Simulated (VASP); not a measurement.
# Cs8Cd8Cl23F (a cell with a defect) in VASP: single point with LDA

Aim: the single point of Cs8Cd8Cl23F (a cell with a defect) with LDA.

All numbers are computed with VASP 6.6.1; they aren't measurements. Logs are shortened: lines on timing, memory, paths and dates and some standing lists are left out, and cuts for length are marked.

## Step 1: The cell of the first run

The cell holds a defect, 40 atoms: a = 10.400 Å, b = 10.400 Å, c = 10.400 Å, α = 90.00°, β = 90.00°, γ = 90.00°.

## Step 2: Single point, LDA

Contents of INCAR:

```
  PREC = Accurate
  ENCUT = 520
  EDIFF = 1E-6
  ISMEAR = 0
  SIGMA = 0.01
  LREAL = Auto
  LASPH = True
  NELM = 100
  ALGO = Normal
  ISIF = 2
  LWAVE = False
  LCHARG = False
  NBANDS = 194
  KPAR = 2
  NCORE = 2
```

Contents of KPOINTS:

```
regular mesh
0
Gamma
  2 2 2
```

Contents of POSCAR:

```
Cs8Cd8Cl23F
1.0
   10.4000000000      0.0000000000      0.0000000000
    0.0000000000     10.4000000000      0.0000000000
    0.0000000000      0.0000000000     10.4000000000
Cs Cd F Cl
8 8 1 23
Direct
    0.0000000000     -0.0010834826     -0.0010834826
    0.0000000000     -0.0010834826      0.5010834826
    0.0000000000      0.5010834826     -0.0010834826
    0.0000000000      0.5010834826      0.5010834826
    0.5000000000      0.0073217922      0.0073217922
    0.5000000000      0.0073217922      0.4926782078
    0.5000000000      0.4926782078      0.0073217922
    0.5000000000      0.4926782078      0.4926782078
    0.2200760377      0.2500000000      0.2500000000
    0.2487510716      0.2500000000      0.7500000000
    0.2487510716      0.7500000000      0.2500000000
    0.2515322373      0.7500000000      0.7500000000
    0.7799239623      0.2500000000      0.2500000000
    0.7512489284      0.2500000000      0.7500000000
    0.7512489284      0.7500000000      0.2500000000
    0.7484677627      0.7500000000      0.7500000000
    0.0000000000      0.2500000000      0.2500000000
    0.0000000000      0.2500000000      0.7500000000
    0.0000000000      0.7500000000      0.2500000000
    0.0000000000      0.7500000000      0.7500000000
    0.5000000000      0.2500000000      0.2500000000
    0.5000000000      0.2500000000      0.7500000000
    0.5000000000      0.7500000000      0.2500000000
    0.5000000000      0.7500000000      0.7500000000
    0.2396556029      0.0025232164      0.2500000000
    0.2513218551      0.0007926417      0.7500000000
    0.2396556029      0.4974767836      0.2500000000
    0.2513218551      0.4992073583      0.7500000000
    0.7603443971      0.0025232164      0.2500000000
    0.7486781449      0.0007926417      0.7500000000
    0.7603443971      0.4974767836      0.2500000000
    0.7486781449      0.4992073583      0.7500000000
    0.2396556029      0.2500000000      0.0025232164
    0.2396556029      0.2500000000      0.4974767836
    0.2513218551      0.7500000000      0.0007926417
    0.2513218551      0.7500000000      0.4992073583
    0.7603443971      0.2500000000      0.0025232164
    0.7603443971      0.2500000000      0.4974767836
    0.7486781449      0.7500000000      0.0007926417
    0.7486781449      0.7500000000      0.4992073583
```

Potentials or basis: VASP PAW LDA potentials, release 64 (Cs_sv, Cd, F, Cl).

Launch:

```bash
cat potpaw_LDA.64/Cs_sv/POTCAR potpaw_LDA.64/Cd/POTCAR potpaw_LDA.64/F/POTCAR potpaw_LDA.64/Cl/POTCAR > POTCAR
mpirun -np 4 vasp_std > vasp.out
```

OUTCAR:

```text
PREC = Accurate
   ENCUT = 520
   EDIFF = 1E-6
   ISMEAR = 0
   LREAL = Auto
   LASPH = True
   NELM = 100
   ISIF = 2

 ion  position               nearest neighbor table
   1  0.000  0.999  0.999-
   2  0.000  0.999  0.501-
   3  0.000  0.501  0.999-
   4  0.000  0.501  0.501-
   5  0.500  0.007  0.007-
   6  0.500  0.007  0.493-
   7  0.500  0.493  0.007-
   8  0.500  0.493  0.493-
   9  0.220  0.250  0.250-  17 2.29  25 2.58  27 2.58  33 2.58  34 2.58  21 2.91
  10  0.249  0.250  0.750-  18 2.59  26 2.59  28 2.59  22 2.61  33 2.63  34 2.63
  11  0.249  0.750  0.250-  19 2.59  35 2.59  36 2.59  23 2.61  25 2.63  27 2.63
  12  0.252  0.750  0.750-  24 2.58  26 2.61  28 2.61  35 2.61  36 2.61  20 2.62
  13  0.780  0.250  0.250-  17 2.29  29 2.58  31 2.58  37 2.58  38 2.58  21 2.91
  14  0.751  0.250  0.750-  18 2.59  30 2.59  32 2.59  22 2.61  37 2.63  38 2.63
  15  0.751  0.750  0.250-  19 2.59  39 2.59  40 2.59  23 2.61  29 2.63  31 2.63
  16  0.748  0.750  0.750-  24 2.58  30 2.61  32 2.61  39 2.61  40 2.61  20 2.62
  17  0.000  0.250  0.250-   9 2.29  13 2.29
  18  0.000  0.250  0.750-  10 2.59  14 2.59
  19  0.000  0.750  0.250-  11 2.59  15 2.59
  20  0.000  0.750  0.750-  12 2.62  16 2.62
  21  0.500  0.250  0.250-   9 2.91  13 2.91
  22  0.500  0.250  0.750-  10 2.61  14 2.61
[... 16 lines left out ...]
  39  0.749  0.750  0.001-  15 2.59  16 2.61
  40  0.749  0.750  0.499-  15 2.59  16 2.61

  LATTYP: Found a simple cubic cell.
 ALAT       =    10.4000000000

  Lattice vectors:

 A1 = (  10.4000000000,   0.0000000000,   0.0000000000)
 A2 = (   0.0000000000,  10.4000000000,   0.0000000000)
 A3 = (   0.0000000000,   0.0000000000,  10.4000000000)

Analysis of symmetry for initial positions (statically):
=====================================================================
 Subroutine PRICEL returns:
 Original cell was already a primitive cell.

 Routine SETGRP: Setting up the symmetry group for a
 simple cubic supercell.

 Subroutine GETGRP returns: Found 16 space group operations
 (whereof  4 operations were pure point group operations)
 out of a pool of 48 trial point group operations.

The static configuration has the point symmetry C_2v.
 The point group associated with its full space group is D_4h.

Analysis of symmetry for dynamics (positions and initial velocities):
=====================================================================
 Subroutine PRICEL returns:
 Original cell was already a primitive cell.

 Routine SETGRP: Setting up the symmetry group for a
 simple cubic supercell.

 Subroutine GETGRP returns: Found 16 space group operations
 (whereof  4 operations were pure point group operations)
 out of a pool of 48 trial point group operations.

The dynamic configuration has the point symmetry C_2v.
 The point group associated with its full space group is D_4h.

 Subroutine INISYM returns: Found 16 space group operations
 (whereof  4 operations are pure point group operations),
 and found     1 'primitive' translations

----------------------------------------------------------------------------------------

                                     Primitive cell

  volume of cell :    1124.8640

  direct lattice vectors                    reciprocal lattice vectors
    10.400000000  0.000000000  0.000000000     0.096153846  0.000000000  0.000000000
     0.000000000 10.400000000  0.000000000     0.000000000  0.096153846  0.000000000
     0.000000000  0.000000000 10.400000000     0.000000000  0.000000000  0.096153846

  length of vectors
    10.400000000 10.400000000 10.400000000     0.096153846  0.096153846  0.096153846

  position of ions in fractional coordinates (direct lattice)
     0.000000000  0.998916517  0.998916517
     0.000000000  0.998916517  0.501083483
     0.000000000  0.501083483  0.998916517
     0.000000000  0.501083483  0.501083483
     0.500000000  0.007321792  0.007321792
     0.500000000  0.007321792  0.492678208
[... 32 lines left out ...]
     0.748678145  0.750000000  0.000792642
     0.748678145  0.750000000  0.499207358

  ion indices of the primitive-cell ions
   primitive index   ion index
                 1           1
                 2           2
                 3           3
                 4           4
                 5           5
                 6           6
[... 32 lines left out ...]
                39          39
                40          40

----------------------------------------------------------------------------------------

 KPOINTS: regular mesh

Automatic generation of k-mesh.
 Grid dimensions read from file:
 generate k-points for:    2    2    2

 Generating k-lattice:

  Cartesian coordinates                     Fractional coordinates (reciprocal lattice)
     0.048076923  0.000000000  0.000000000     0.500000000  0.000000000  0.000000000
     0.000000000  0.048076923  0.000000000     0.000000000  0.500000000  0.000000000
     0.000000000  0.000000000  0.048076923     0.000000000  0.000000000  0.500000000

  Length of vectors
     0.048076923  0.048076923  0.048076923

  Shift w.r.t. Gamma in fractional coordinates (k-lattice)
     0.000000000  0.000000000  0.000000000

 Subroutine IBZKPT returns following result:
 ===========================================

 Found      6 irreducible k-points:

 Following reciprocal coordinates:
            Coordinates               Weight
  0.000000  0.000000  0.000000      1.000000
  0.500000  0.000000  0.000000      1.000000
  0.000000  0.500000  0.000000      2.000000
  0.500000  0.500000  0.000000      2.000000
  0.000000  0.500000  0.500000      1.000000
  0.500000  0.500000  0.500000      1.000000
   k-points           NKPTS =      6   k-points in BZ     NKDIM =      6   number of bands    NBANDS=    194
   number of dos      NEDOS =    301   number of ions     NIONS =     40
   total plane-waves  NPLWV = 512000
   dimension x,y,z NGX =    80 NGY =   80 NGZ =   80
   dimension x,y,z NGXF=   160 NGYF=  160 NGZF=  160
   ions per type =               8   8   1  23
   NGX,Y,Z   is equivalent  to a cutoff of  12.79, 12.79, 12.79 a.u.
   NGXF,Y,Z  is equivalent  to a cutoff of  25.58, 25.58, 25.58 a.u.
 SYSTEM =  unknown system
   PREC   = accura    normal or accurate (medium, high low for compatibility)
   ISTART =      0    job   : 0-new  1-cont  2-samecut
   ICHARG =      2    charge: 1-file 2-atom 10-const
   ISPIN  =      1    spin polarized calculation?
   LNONCOLLINEAR =      F non collinear calculations
   LSORBIT =      F    spin-orbit coupling
   LASPH  =      T    aspherical Exc in radial PAW
   ENCUT  =  520.0 eV  38.22 Ry    6.18 a.u.  19.34 19.34 19.34*2*pi/ulx,y,z
   NELM   =    100;   NELMIN=  2; NELMDL= -5     # of ELM steps
   EDIFF  = 0.1E-05   stopping-criterion for ELM
   LREAL  =      T    real-space projection
   EDIFFG = 0.1E-04   stopping-criterion for IOM
   NSW    =      0    number of steps for IOM
   IBRION =     -1    ionic relax: 0-MD 1-quasi-New 2-CG
   NFREE  =      0    steps in history (QN), initial steepest desc. (CG)
   ISIF   =      2    stress and relaxation
   ISYM   =      2    0-nonsym 1-usesym 2-fastsym
   POTIM  = 0.5000    time-step for ionic-motion
   TEBEG  =    0.0;   TEEND  =   0.0 temperature during run
   PSTRESS=    0.0 pullay stress
   NELECT =     336.0000    total number of electrons
   NUPDOWN=      -1.0000    fix difference up-down
   EMIN   =  10.00;   EMAX   =-10.00  energy-range for DOS
   EFERMI =   0.00;   METHOD = LEGACY
   ISMEAR =     0;   SIGMA  =   0.01  broadening in eV -4-tet -1-fermi 0-gaus
   EFERMI_NEDOS =   21; number of points for ismear=-14 and -15
   IALGO  =     38    algorithm
   IMIX   =      4    mixing-type and parameters
     AMIX     =   0.40;   BMIX     =  1.00
     AMIX_MAG =   1.60;   BMIX_MAG =  1.00
  volume/ion in A,a.u.               =      28.12       189.77
  Fermi-wavevector in a.u.,A,eV,Ry     =   1.094346  2.068014 16.294239  1.197593
  Thomas-Fermi vector in A             =   2.230649
   LORBIT       =      0    0 simple, 1 ext, 2 COOP (PROOUT), +10 PAW based schemes
   GGA     = CA    functional components
   LHFCALC =     F    Hartree Fock is set to
   AEXX    =    0.0000 exact exchange contribution
   IVDW    =     0    specifies the selected vdW correction
   LEPSILON=     F    determine dielectric tensor
   LRPA    =     F    only Hartree local field effects (RPA)
 non-spin polarized calculation
 Gauss-broadening in eV      SIGMA  =   0.01
  energy-cutoff  :      520.00
  volume of cell :     1124.86
 maximum number of plane-waves:     30368
 NGX is ok and might be reduce to    80
   NGX = 39   NGY = 39   NGZ = 39

 number of electron     336.0000034 magnetization

 Free energy of the ion-electron system (eV)
  ---------------------------------------------------
  ext. energy  EPLUGINS =         0.00000000
  ---------------------------------------------------
  free energy    TOTEN  =      -135.59073054 eV

  energy without entropy =     -135.59073054  energy(sigma->0) =     -135.59073054

 E-fermi :  -0.1199     XC(G=0):  -9.0953

 val. band max:       -0.2359684771   @ k =   0.0000   0.0000   0.0000
 cond. band min:       1.2944865213   @ k =   0.0000   0.0000   0.0000
 fundamental gap:      1.5304549983
 Fermi energy:        -0.1199391790

 k-point     1 :       0.0000    0.0000    0.0000
  band No.  band energies     occupation
      1     -20.2509      2.00000
      2     -19.1511      2.00000
      3     -19.1426      2.00000
      4     -19.1426      2.00000
      5     -19.1402      2.00000
      6     -19.1350      2.00000
[... 172 lines left out ...]
    179       5.7349      0.00000
    180       5.7620      0.00000

 k-point     2 :       0.5000    0.0000    0.0000
  band No.  band energies     occupation
      1     -20.2509      2.00000
      2     -19.1479      2.00000
      3     -19.1434      2.00000
      4     -19.1408      2.00000
      5     -19.1408      2.00000
      6     -19.1346      2.00000
[... 172 lines left out ...]
    179       6.0159      0.00000
    180       6.0876      0.00000

 k-point     3 :       0.0000    0.5000    0.0000
  band No.  band energies     occupation
      1     -20.2509      2.00000
      2     -19.1473      2.00000
      3     -19.1464      2.00000
      4     -19.1390      2.00000
      5     -19.1387      2.00000
      6     -19.1371      2.00000
[... 172 lines left out ...]
    179       6.0414      0.00000
    180       6.0481      0.00000

 k-point     4 :       0.5000    0.5000    0.0000
  band No.  band energies     occupation
      1     -20.2510      2.00000
      2     -19.1454      2.00000
      3     -19.1433      2.00000
      4     -19.1402      2.00000
      5     -19.1378      2.00000
      6     -19.1374      2.00000
[... 172 lines left out ...]
    179       6.4597      0.00000
    180       6.4664      0.00000

 k-point     5 :       0.0000    0.5000    0.5000
  band No.  band energies     occupation
      1     -20.2510      2.00000
      2     -19.1432      2.00000
      3     -19.1432      2.00000
      4     -19.1429      2.00000
      5     -19.1423      2.00000
      6     -19.1343      2.00000
[... 172 lines left out ...]
    179       6.3497      0.00000
    180       6.4934      0.00000

 k-point     6 :       0.5000    0.5000    0.5000
  band No.  band energies     occupation
      1     -20.2510      2.00000
      2     -19.1415      2.00000
      3     -19.1413      2.00000
      4     -19.1413      2.00000
      5     -19.1393      2.00000
      6     -19.1373      2.00000
[... 172 lines left out ...]
    179       6.6353      0.00000
    180       6.6353      0.00000
 [bands above 180 left out]

------------------------ aborting loop because EDIFF is reached ----------------------------------------

  FORCE on cell =-STRESS in cart. coord.  units (eV):
  Direction    XX          YY          ZZ          XY          YZ          ZX
  --------------------------------------------------------------------------------------
  -------------------------------------------------------------------------------------
  Total      -17.9362467    -13.9883550    -13.9883550      0.0000000      0.0000000      0.0000000
  in kB      -25.5471309    -19.9240310    -19.9240310      0.0000000      0.0000000      0.0000000
  external PRESSURE =     -21.7983976 kB  Pullay stress =       0.0000000 kB

 VOLUME and BASIS-vectors are now :
 -----------------------------------------------------------------------------
  energy-cutoff  :      520.00
  volume of cell :     1124.86
      direct lattice vectors                 reciprocal lattice vectors
    10.400000000  0.000000000  0.000000000     0.096153846  0.000000000  0.000000000
     0.000000000 10.400000000  0.000000000     0.000000000  0.096153846  0.000000000
     0.000000000  0.000000000 10.400000000     0.000000000  0.000000000  0.096153846

 POSITION                                       TOTAL-FORCE (eV/Angst)
 -----------------------------------------------------------------------------------
      0.00000     10.38873     10.38873         0.000000     -0.002051     -0.002051
      0.00000     10.38873      5.21127         0.000000     -0.002051      0.002051
      0.00000      5.21127     10.38873         0.000000      0.002051     -0.002051
      0.00000      5.21127      5.21127         0.000000      0.002051      0.002051
      5.20000      0.07615      0.07615         0.000000     -0.001787     -0.001787
      5.20000      0.07615      5.12385         0.000000     -0.001787      0.001787
[... 32 lines left out ...]
      7.78625      7.80000      0.00824         0.002251     -0.000000     -0.001355
      7.78625      7.80000      5.19176         0.002251     -0.000000      0.001355
 -----------------------------------------------------------------------------------
    total drift:                                0.000000     -0.000000     -0.000000

  FREE ENERGIE OF THE ION-ELECTRON SYSTEM (eV)
  ---------------------------------------------------
  free  energy   TOTEN  =      -135.5907305419 eV

  energy  without entropy=     -135.5907305419  energy(sigma->0) =     -135.59073054
```

Run time: 7.1 min. Hardware: 4 MPI ranks of Intel Xeon 6975P-C (Granite Rapids), shared host; peak memory 0.74 GiB.

Results:

```
Free energy            : -135.5907 eV
Pressure               : -2.2 GPa
Largest force          : 0.033 eV/Å
Band gap on the k mesh : 1.53 eV
```

Forces on the atoms (eV/Å):
```
Cs   0.000 -0.002 -0.002
Cs   0.000 -0.002  0.002
Cs   0.000  0.002 -0.002
Cs   0.000  0.002  0.002
Cs   0.000 -0.002 -0.002
Cs   0.000 -0.002  0.002
Cs   0.000  0.002 -0.002
Cs   0.000  0.002  0.002
Cd   0.033  0.000  0.000
Cd   0.009  0.000  0.000
Cd   0.009  0.000  0.000
Cd  -0.008  0.000  0.000
Cd  -0.033  0.000  0.000
Cd  -0.009  0.000  0.000
Cd  -0.009  0.000  0.000
Cd   0.008  0.000  0.000
F    0.000  0.000  0.000
Cl   0.000  0.000  0.000
Cl   0.000  0.000  0.000
Cl   0.000  0.000  0.000
Cl   0.000  0.000  0.000
Cl   0.000  0.000  0.000
Cl   0.000  0.000  0.000
Cl   0.000  0.000  0.000
Cl   0.004 -0.008  0.000
Cl  -0.002 -0.001  0.000
Cl   0.004  0.008  0.000
Cl  -0.002  0.001  0.000
Cl  -0.004 -0.008  0.000
Cl   0.002 -0.001  0.000
Cl  -0.004  0.008  0.000
Cl   0.002  0.001  0.000
Cl   0.004  0.000 -0.008
Cl   0.004  0.000  0.008
Cl  -0.002  0.000 -0.001
Cl  -0.002  0.000  0.001
Cl  -0.004  0.000 -0.008
Cl  -0.004  0.000  0.008
Cl   0.002  0.000 -0.001
Cl   0.002  0.000  0.001
```

Stress tensor (GPa, compression positive):
```
-2.55  0.00  0.00
 0.00 -1.99  0.00
 0.00  0.00 -1.99
```

Levels at points of the mesh, in eV from the valence-band top:
```tsv
k point	band 165	band 166	band 167	band 168	band 169	band 170	band 171	band 172
(0.00, 0.00, 0.00)	-0.02	-0.01	0.00	0.00	1.53	4.04	4.21	4.32
(0.50, 0.00, 0.00)	-0.23	-0.23	-0.01	-0.01	2.63	2.69	4.68	4.72
(0.00, 0.50, 0.00)	-0.25	-0.14	-0.04	-0.01	2.66	2.79	4.42	4.74
(0.50, 0.50, 0.00)	-0.42	-0.24	-0.22	-0.16	3.39	3.39	3.42	3.43
(0.00, 0.50, 0.50)	-0.37	-0.35	-0.21	-0.21	3.39	3.39	3.42	3.61
(0.50, 0.50, 0.50)	-0.40	-0.19	-0.16	-0.16	3.88	3.88	3.90	3.92
```

Caveat: spin-orbit coupling is left out, which moves the levels of the heavy elements.
